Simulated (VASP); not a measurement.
# Band-edge properties of K2Te, part 8 of 8

Wanted: where the band edges of K2Te lie, how heavy the carriers are and how strain moves the gap. The start is a cell from a database of measured crystal structures.

VASP 6.6.1, plane waves and PAW; the level of theory is named at each step.

So far, least gap on mesh and path (eV): step 3 (bands on a dense mesh, LDA) 1.97; step 5 (bands with spin-orbit coupling, LDA, spin-orbit coupling) 1.76; step 8 (bands on the mesh of the strain series, LDA) 1.97; step 10 (bands of the strained cell, strain hydrostatic -0.5 %, LDA) 2.01; step 16 (bands of the strained cell, strain along x 0.5 %, LDA) 1.96.

The database entry behind the starting cell differs from later determinations by our own check (0.1 to 0.3 % short, probably kX units), so it need not match the best structure at ambient conditions.

## 18. Orbitals for bands with HSE06

This step: PBE; plane waves and PAW (K_sv, Te) (VASP 6.6.1).

The hybrid starts from PBE orbitals, which saves many expensive cycles.

File INCAR:

```
SYSTEM = K2Te
PREC = Accurate
ENCUT = 400
EDIFF = 1E-05
NELM = 100
ISMEAR = 0
SIGMA = 0.02
LREAL = .FALSE.
ALGO = Normal
GGA = PE
NBANDS = 18
LORBIT = 11
LWAVE = .TRUE.
LCHARG = .FALSE.
KPAR = 4
```

File POSCAR:

```
K2Te
1.0
    0.0000000000      4.0760000000      4.0760000000
    4.0760000000      0.0000000000      4.0760000000
    4.0760000000      4.0760000000      0.0000000000
K Te
2 1
Direct
    0.2500000000      0.2500000000      0.2500000000
    0.7500000000      0.7500000000      0.7500000000
    0.0000000000      0.0000000000      0.0000000000
```

File KPOINTS:

```
Automatic mesh
0
Gamma
4 4 4
0 0 0
```

The projector-augmented-wave data sets are K_sv and Te (LDA family, release 64).

Run with:

```sh
mpirun -np 4 vasp_std
```

What it wrote:

```text
[banner, memory and clock lines left out]
running    4 mpi-ranks, on    1 nodes
 distrk:  each k-point on    1 cores,    4 groups
 distr:  one band on    1 cores,    1 groups

 POSCAR found type information on POSCAR K Te
 POSCAR found :  2 types and       3 ions
|                                                                             |
|               ----> ADVICE to this user running VASP <----                  |
|                                                                             |
|     You enforced a specific xc type in the INCAR file but a different       |
|     [... a line on the potential file left out ...]
|     I HOPE YOU KNOW WHAT YOU ARE DOING!                                     |
|                                                                             |

 LDA part: xc-table for (Slater+PW92), standard interpolation
 POSCAR, INCAR and KPOINTS ok, starting setup
 FFT: planning ... GRIDC
 FFT: planning ... GRID_SOFT
 FFT: planning ... GRID
 WAVECAR not read
 entering main loop
       N       E                     dE             d eps       ncg     rms          rms(c)
DAV:   1     0.139109652985E+03    0.13911E+03   -0.93026E+03   288   0.901E+02
DAV:   2     0.283723914744E+01   -0.13627E+03   -0.13338E+03   310   0.288E+02
DAV:   3    -0.835662480042E+01   -0.11194E+02   -0.11158E+02   532   0.649E+01
DAV:   4    -0.888268103071E+01   -0.52606E+00   -0.52585E+00   414   0.107E+01
DAV:   5    -0.890014903713E+01   -0.17468E-01   -0.17466E-01   488   0.163E+00    0.445E+00
DAV:   6    -0.835856096966E+01    0.54159E+00   -0.11110E+00   308   0.277E+00    0.337E+00
DAV:   7    -0.827175913932E+01    0.86802E-01   -0.71455E-01   334   0.230E+00    0.173E+00
DAV:   8    -0.829299261225E+01   -0.21233E-01   -0.95704E-02   310   0.128E+00    0.338E-01
DAV:   9    -0.829227975020E+01    0.71286E-03   -0.13047E-02   384   0.334E-01    0.221E-01
DAV:  10    -0.829448297182E+01   -0.22032E-02   -0.20208E-03   302   0.164E-01    0.692E-02
DAV:  11    -0.829568903725E+01   -0.12061E-02   -0.24953E-03   312   0.168E-01    0.342E-02
DAV:  12    -0.829573844271E+01   -0.49405E-04   -0.13128E-04   330   0.349E-02    0.210E-02
DAV:  13    -0.829580835140E+01   -0.69909E-04   -0.19932E-04   244   0.402E-02    0.737E-03
DAV:  14    -0.829580897526E+01   -0.62386E-06   -0.23719E-06   336   0.778E-03
   1 F= -.82958090E+01 E0= -.82958090E+01  d E =-.258358E-17
 writing wavefunctions
```

Elapsed: 3.8 s, on 4 MPI ranks of Intel Xeon 6975P-C (Granite Rapids), shared host; peak memory 0.89 GiB; 14 s of CPU time.

OUTCAR, selected parts (step 18):

```text
   k-points           NKPTS =      8   k-points in BZ     NKDIM =      8   number of bands    NBANDS=     18

   NELECT =      24.0000    total number of electrons

 E-fermi :   0.0058

 k-point     1 :       0.0000    0.0000    0.0000
  band No.  band energies     occupation
    ...
      8     -13.1057      2.00000
      9      -8.6484      2.00000
     10      -0.1664      2.00000
     11      -0.1664      2.00000
     12      -0.1664      2.00000
     13       2.0901      0.00000
     14       4.8755      0.00000
     15       4.8755      0.00000
     16       6.4082      0.00000
     17       6.4082      0.00000
    ...

  Total        0.3437268      0.3437268      0.3437268      0.0000000      0.0000000     -0.0000000
  in kB        4.0662257      4.0662257      4.0662257      0.0000000      0.0000000     -0.0000000
  external PRESSURE =       4.0662257 kB  Pullay stress =       0.0000000 kB

 POSITION                                       TOTAL-FORCE (eV/Angst)
 -----------------------------------------------------------------------------------
      2.03800      2.03800      2.03800         0.000000     -0.000000     -0.000000
      6.11400      6.11400      6.11400        -0.000000      0.000000      0.000000
      0.00000      0.00000      0.00000         0.000000     -0.000000      0.000000
 -----------------------------------------------------------------------------------
    total drift:                                0.000000     -0.000000      0.000000

  FREE ENERGIE OF THE ION-ELECTRON SYSTEM (eV)
  ---------------------------------------------------
  free  energy   TOTEN  =        -8.2958089753 eV

  energy  without entropy=       -8.2958089753  energy(sigma->0) =       -8.29580898

[... 6 parts as in an earlier step ...]

[... 10 further parts left out ...]
```

The PAW data sets were made with LDA, a small mismatch for this functional.

This step gave:

```
bands                          : 18
irreducible k-points           : 8
symmetry operations            : 48
free energy (TOTEN)            : -8.296 eV
Fermi energy                   : 0.0058 eV
pressure                       : 0.4066 GPa
valence top at k               : 0.5, 0, 0
gap on the k-mesh              : 2.202 eV
least direct gap on the k-mesh : 2.256 eV
```

At this level the gap is 2.20 eV on the k-mesh of the self-consistent run, which can miss the band edges.

## 19. Bands with HSE06

This step: HSE06; plane waves and PAW (K_sv, Te) (VASP 6.6.1).

A quarter of screened exact exchange corrects much of the semilocal gap error; its cost forces a coarser mesh.

File INCAR:

```
SYSTEM = K2Te
PREC = Accurate
ENCUT = 400
EDIFF = 1E-06
NELM = 100
ISMEAR = 0
SIGMA = 0.02
LREAL = .FALSE.
ALGO = Normal
LHFCALC = .TRUE.
AEXX = 0.25
GGA = PE
HFSCREEN = 0.2
LASPH = .TRUE.
NBANDS = 18
PRECFOCK = Fast
LORBIT = 11
LWAVE = .FALSE.
LCHARG = .FALSE.
KPAR = 4
ISIF = 2
```

POSCAR is that of step 18.

KPOINTS is that of step 18.

File KPOINTS_OPT:

```
Line mode
8
Line-mode
Reciprocal
  0.00000000   0.00000000   0.00000000 GAMMA
  0.50000000   0.00000000   0.50000000 X

  0.50000000   0.00000000   0.50000000 X
  0.50000000   0.25000000   0.75000000 W

  0.50000000   0.25000000   0.75000000 W
  0.37500000   0.37500000   0.75000000 K

  0.37500000   0.37500000   0.75000000 K
  0.00000000   0.00000000   0.00000000 GAMMA

  0.00000000   0.00000000   0.00000000 GAMMA
  0.50000000   0.50000000   0.50000000 L

  0.50000000   0.50000000   0.50000000 L
  0.62500000   0.25000000   0.62500000 U

  0.62500000   0.25000000   0.62500000 U
  0.50000000   0.25000000   0.75000000 W

  0.50000000   0.25000000   0.75000000 W
  0.50000000   0.50000000   0.50000000 L

  0.50000000   0.50000000   0.50000000 L
  0.37500000   0.37500000   0.75000000 K

  0.62500000   0.25000000   0.62500000 U
  0.50000000   0.00000000   0.50000000 X
```

The WAVECAR or CHGCAR of an earlier step is read.

Run with:

```sh
mpirun -np 4 vasp_std
```

What it wrote:

```text
[banner, memory and clock lines left out]
running    4 mpi-ranks, on    1 nodes
[...]
[... a notice as in an earlier step ...]

 LDA part: xc-table for (Slater+PW92), standard interpolation
 found WAVECAR, reading the header
 POSCAR, INCAR and KPOINTS ok, starting setup
[...]
reading WAVECAR
 the WAVECAR file was read successfully
 initial charge from wavefunction
 entering main loop
       N       E                     dE             d eps       ncg     rms          rms(c)
DAV:   1    -0.964030637942E+01   -0.96403E+01   -0.11367E+00   290   0.712E+00    0.949E+00
DAV:   2    -0.964684699980E+01   -0.65406E-02   -0.29221E-02   396   0.105E+00    0.640E+00
DAV:   3    -0.964610200446E+01    0.74500E-03   -0.16016E-03   358   0.231E-01    0.376E+00
DAV:   4    -0.964587697223E+01    0.22503E-03   -0.43512E-04   446   0.102E-01    0.224E+00
[...]
DAV:  11    -0.964582550929E+01   -0.17334E-05   -0.60630E-07   236   0.376E-03    0.567E-02
DAV:  12    -0.964582661079E+01   -0.11015E-05   -0.36868E-07   234   0.280E-03    0.334E-02
DAV:  13    -0.964582729383E+01   -0.68305E-06   -0.22145E-07   232   0.211E-03
   1 F= -.96458273E+01 E0= -.96458273E+01  d E =-.819062E-14
 Start KPOINTS_OPT (optional k-point list driver)
k-point batch [1-8\80]
       N       E                     dE             ncg
DAV:   1    -0.138611256452E+04   -0.37526E+04      288
DAV:   2    -0.256022559488E+04   -0.11741E+04      300
DAV:   3    -0.266998023477E+04   -0.10975E+03      518
DAV:   4    -0.267481029091E+04   -0.48301E+01      400
DAV:   5    -0.267508365548E+04   -0.27336E+00      488
DAV:   6    -0.267509038904E+04   -0.67336E-02      424
DAV:   7    -0.267509052466E+04   -0.13562E-03      496
DAV:   8    -0.267509052825E+04   -0.35882E-05      406
DAV:   9    -0.267509052832E+04   -0.76217E-07      358
k-point batch [9-16\80]
|                     _     ____    _    _    _____     _                     |
|                    | |   |  _ \  | |  | |  / ____|   | |                    |
|                    | |   | |_) | | |  | | | |  __    | |                    |
|                    |_|   |  _ <  | |  | | | | |_ |   |_|                    |
|                     _    | |_) | | |__| | | |__| |    _                     |
|                    (_)   |____/   \____/   \_____|   (_)                    |
|                                                                             |
|                                                                             |
|     internal error in CHECK_GEN_LAYOUT: G-vectors changed at ik:13 old:     |
|     2458 new: 2457                                                          |
|                                                                             |
|     If you are not a developer, you should not encounter this problem.      |
|     Please submit a bug report.                                             |
|                                                                             |

|                     _     ____    _    _    _____     _                     |
|                    | |   |  _ \  | |  | |  / ____|   | |                    |
|                    | |   | |_) | | |  | | | |  __    | |                    |
|                    |_|   |  _ <  | |  | | | | |_ |   |_|                    |
|                     _    | |_) | | |__| | | |__| |    _                     |
|                    (_)   |____/   \____/   \_____|   (_)                    |
|                                                                             |
|                                                                             |
|     internal error in CHECK_GEN_LAYOUT: G-vectors changed at ik:13 old:     |
|     2458 new: 2457                                                          |
|                                                                             |
|     If you are not a developer, you should not encounter this problem.      |
|     Please submit a bug report.                                             |
|                                                                             |

|                     _     ____    _    _    _____     _                     |
|                    | |   |  _ \  | |  | |  / ____|   | |                    |
|                    | |   | |_) | | |  | | | |  __    | |                    |
|                    |_|   |  _ <  | |  | | | | |_ |   |_|                    |
|                     _    | |_) | | |__| | | |__| |    _                     |
|                    (_)   |____/   \____/   \_____|   (_)                    |
|                                                                             |
|                                                                             |
|     internal error in CHECK_GEN_LAYOUT: G-vectors changed at ik:13 old:     |
|     2458 new: 2457                                                          |
|                                                                             |
|     If you are not a developer, you should not encounter this problem.      |
|     Please submit a bug report.                                             |
|                                                                             |

|                     _     ____    _    _    _____     _                     |
|                    | |   |  _ \  | |  | |  / ____|   | |                    |
|                    | |   | |_) | | |  | | | |  __    | |                    |
|                    |_|   |  _ <  | |  | | | | |_ |   |_|                    |
|                     _    | |_) | | |__| | | |__| |    _                     |
|                    (_)   |____/   \____/   \_____|   (_)                    |
|                                                                             |
|                                                                             |
|     internal error in CHECK_GEN_LAYOUT: G-vectors changed at ik:13 old:     |
|     2458 new: 2457                                                          |
|                                                                             |
|     If you are not a developer, you should not encounter this problem.      |
|     Please submit a bug report.                                             |
|                                                                             |

1
1
1
1
```

The job ended after 1.7 min (4 MPI ranks).

The run ended with an error.

VASP's message: “internal error in CHECK_GEN_LAYOUT: G-vectors changed at ik:13 old: 2458 new: 2457”. No number of this run is used.

## 20. Bands with HSE06 (run 2)

INCAR is that of step 19.

POSCAR is that of step 19.

KPOINTS is that of step 19.

Run with:

```sh
mpirun -np 4 vasp_std
```

What it wrote:

```text
[... set-up lines as in an earlier step ...]
 entering main loop
       N       E                     dE             d eps       ncg     rms          rms(c)
[... 13 cycles as in an earlier step ...]
   1 F= -.96458273E+01 E0= -.96458273E+01  d E =-.819062E-14
```

The job ended after 64 s (4 MPI ranks; peak memory 1.3 GiB; 4.2 min of CPU time).

From OUTCAR (step 20):

```text
  Total        0.1701421      0.1701421      0.1701421     -0.0000000     -0.0000000      0.0000000
  in kB        2.0127501      2.0127501      2.0127501     -0.0000000     -0.0000000      0.0000000
  external PRESSURE =       2.0127501 kB  Pullay stress =       0.0000000 kB

 POSITION                                       TOTAL-FORCE (eV/Angst)
 -----------------------------------------------------------------------------------
      2.03800      2.03800      2.03800        -0.000000     -0.000000     -0.000000
      6.11400      6.11400      6.11400         0.000000      0.000000      0.000000
      0.00000      0.00000      0.00000        -0.000000      0.000000      0.000000
 -----------------------------------------------------------------------------------
    total drift:                                0.000000     -0.000000     -0.000000

  FREE ENERGIE OF THE ION-ELECTRON SYSTEM (eV)
  ---------------------------------------------------
  free  energy   TOTEN  =        -9.6458272938 eV

  energy  without entropy=       -9.6458272938  energy(sigma->0) =       -9.64582729

[... 1 part as in an earlier step ...]

[... 2 further parts left out ...]
[key lines of the parts left out:]
E-fermi :  -0.5863
```

The k-mesh is coarse for exact exchange; levels may shift by about 0.1 eV on a finer one. This run has no path, so its gap is read on the mesh alone, an upper bound where the band edges lie off the mesh.

This step gave:

| Quantity | Value |
| --- | --- |
| SCF cycles | 13 |
| free energy (TOTEN) | -9.646 eV |
| Fermi energy | -0.5863 eV |
| pressure | 0.2013 GPa |
| least gap on mesh and path | 2.957 eV |
| least direct gap on mesh and path | 3.004 eV |

At this level the gap is 2.96 eV.

## 21. Outcome

| Item | Value |
| --- | --- |
| gap, LDA | 1.97 eV |
| gap with spin-orbit coupling | 1.76 eV |
| gap, HSE06 without spin-orbit coupling | 2.96 eV |
| electron masses, over edge bands and x, y, z, with spin-orbit coupling | 0.28 to 0.28 electron masses |
| hole masses, over edge bands and x, y, z, with spin-orbit coupling | 2.1 to 2.1 electron masses |
| mean electronic dielectric constant | 3.59 |

**Reading.** In this Fm-3m structure, which need not be the stable phase, the LDA gap is 1.97 eV and indirect; the smallest direct gap is 2.03 eV. Spin-orbit coupling changes the gap by -0.21 eV. HSE06, on a coarser mesh, gives 2.96 eV, 0.98 eV more. The two step lengths give masses within 4 % of each other, so the edges are near parabolic along x, y and z; other directions were not tested. The strain series leaves spin-orbit coupling out, which changes how the degenerate top splits under uniaxial strain, so those slopes would differ with it. Stretching all axes by 0.5 % moves the gap by -33 meV. Where a small direct gap sets a mass, a semilocal functional that makes the gap too small makes the mass too light; phonons, excitons and temperature are left out.

[Lines on the potential files, build, host, timing and source positions are cut from VASP's logs without a mark.]

[Logs are printed without paths, hosts, clocks, repeated set-up lines and the standing remarks that a program may print on its own settings, such as how far it seeks lower states.]

[Hosts, paths, dates, database ids (printed as entryN), source tags and the programs' standing remarks are cut or masked in the printed files.]

[In band tables of VASP the shares of atoms and orbitals are scaled to a sum of 1 inside the atoms' spheres.]
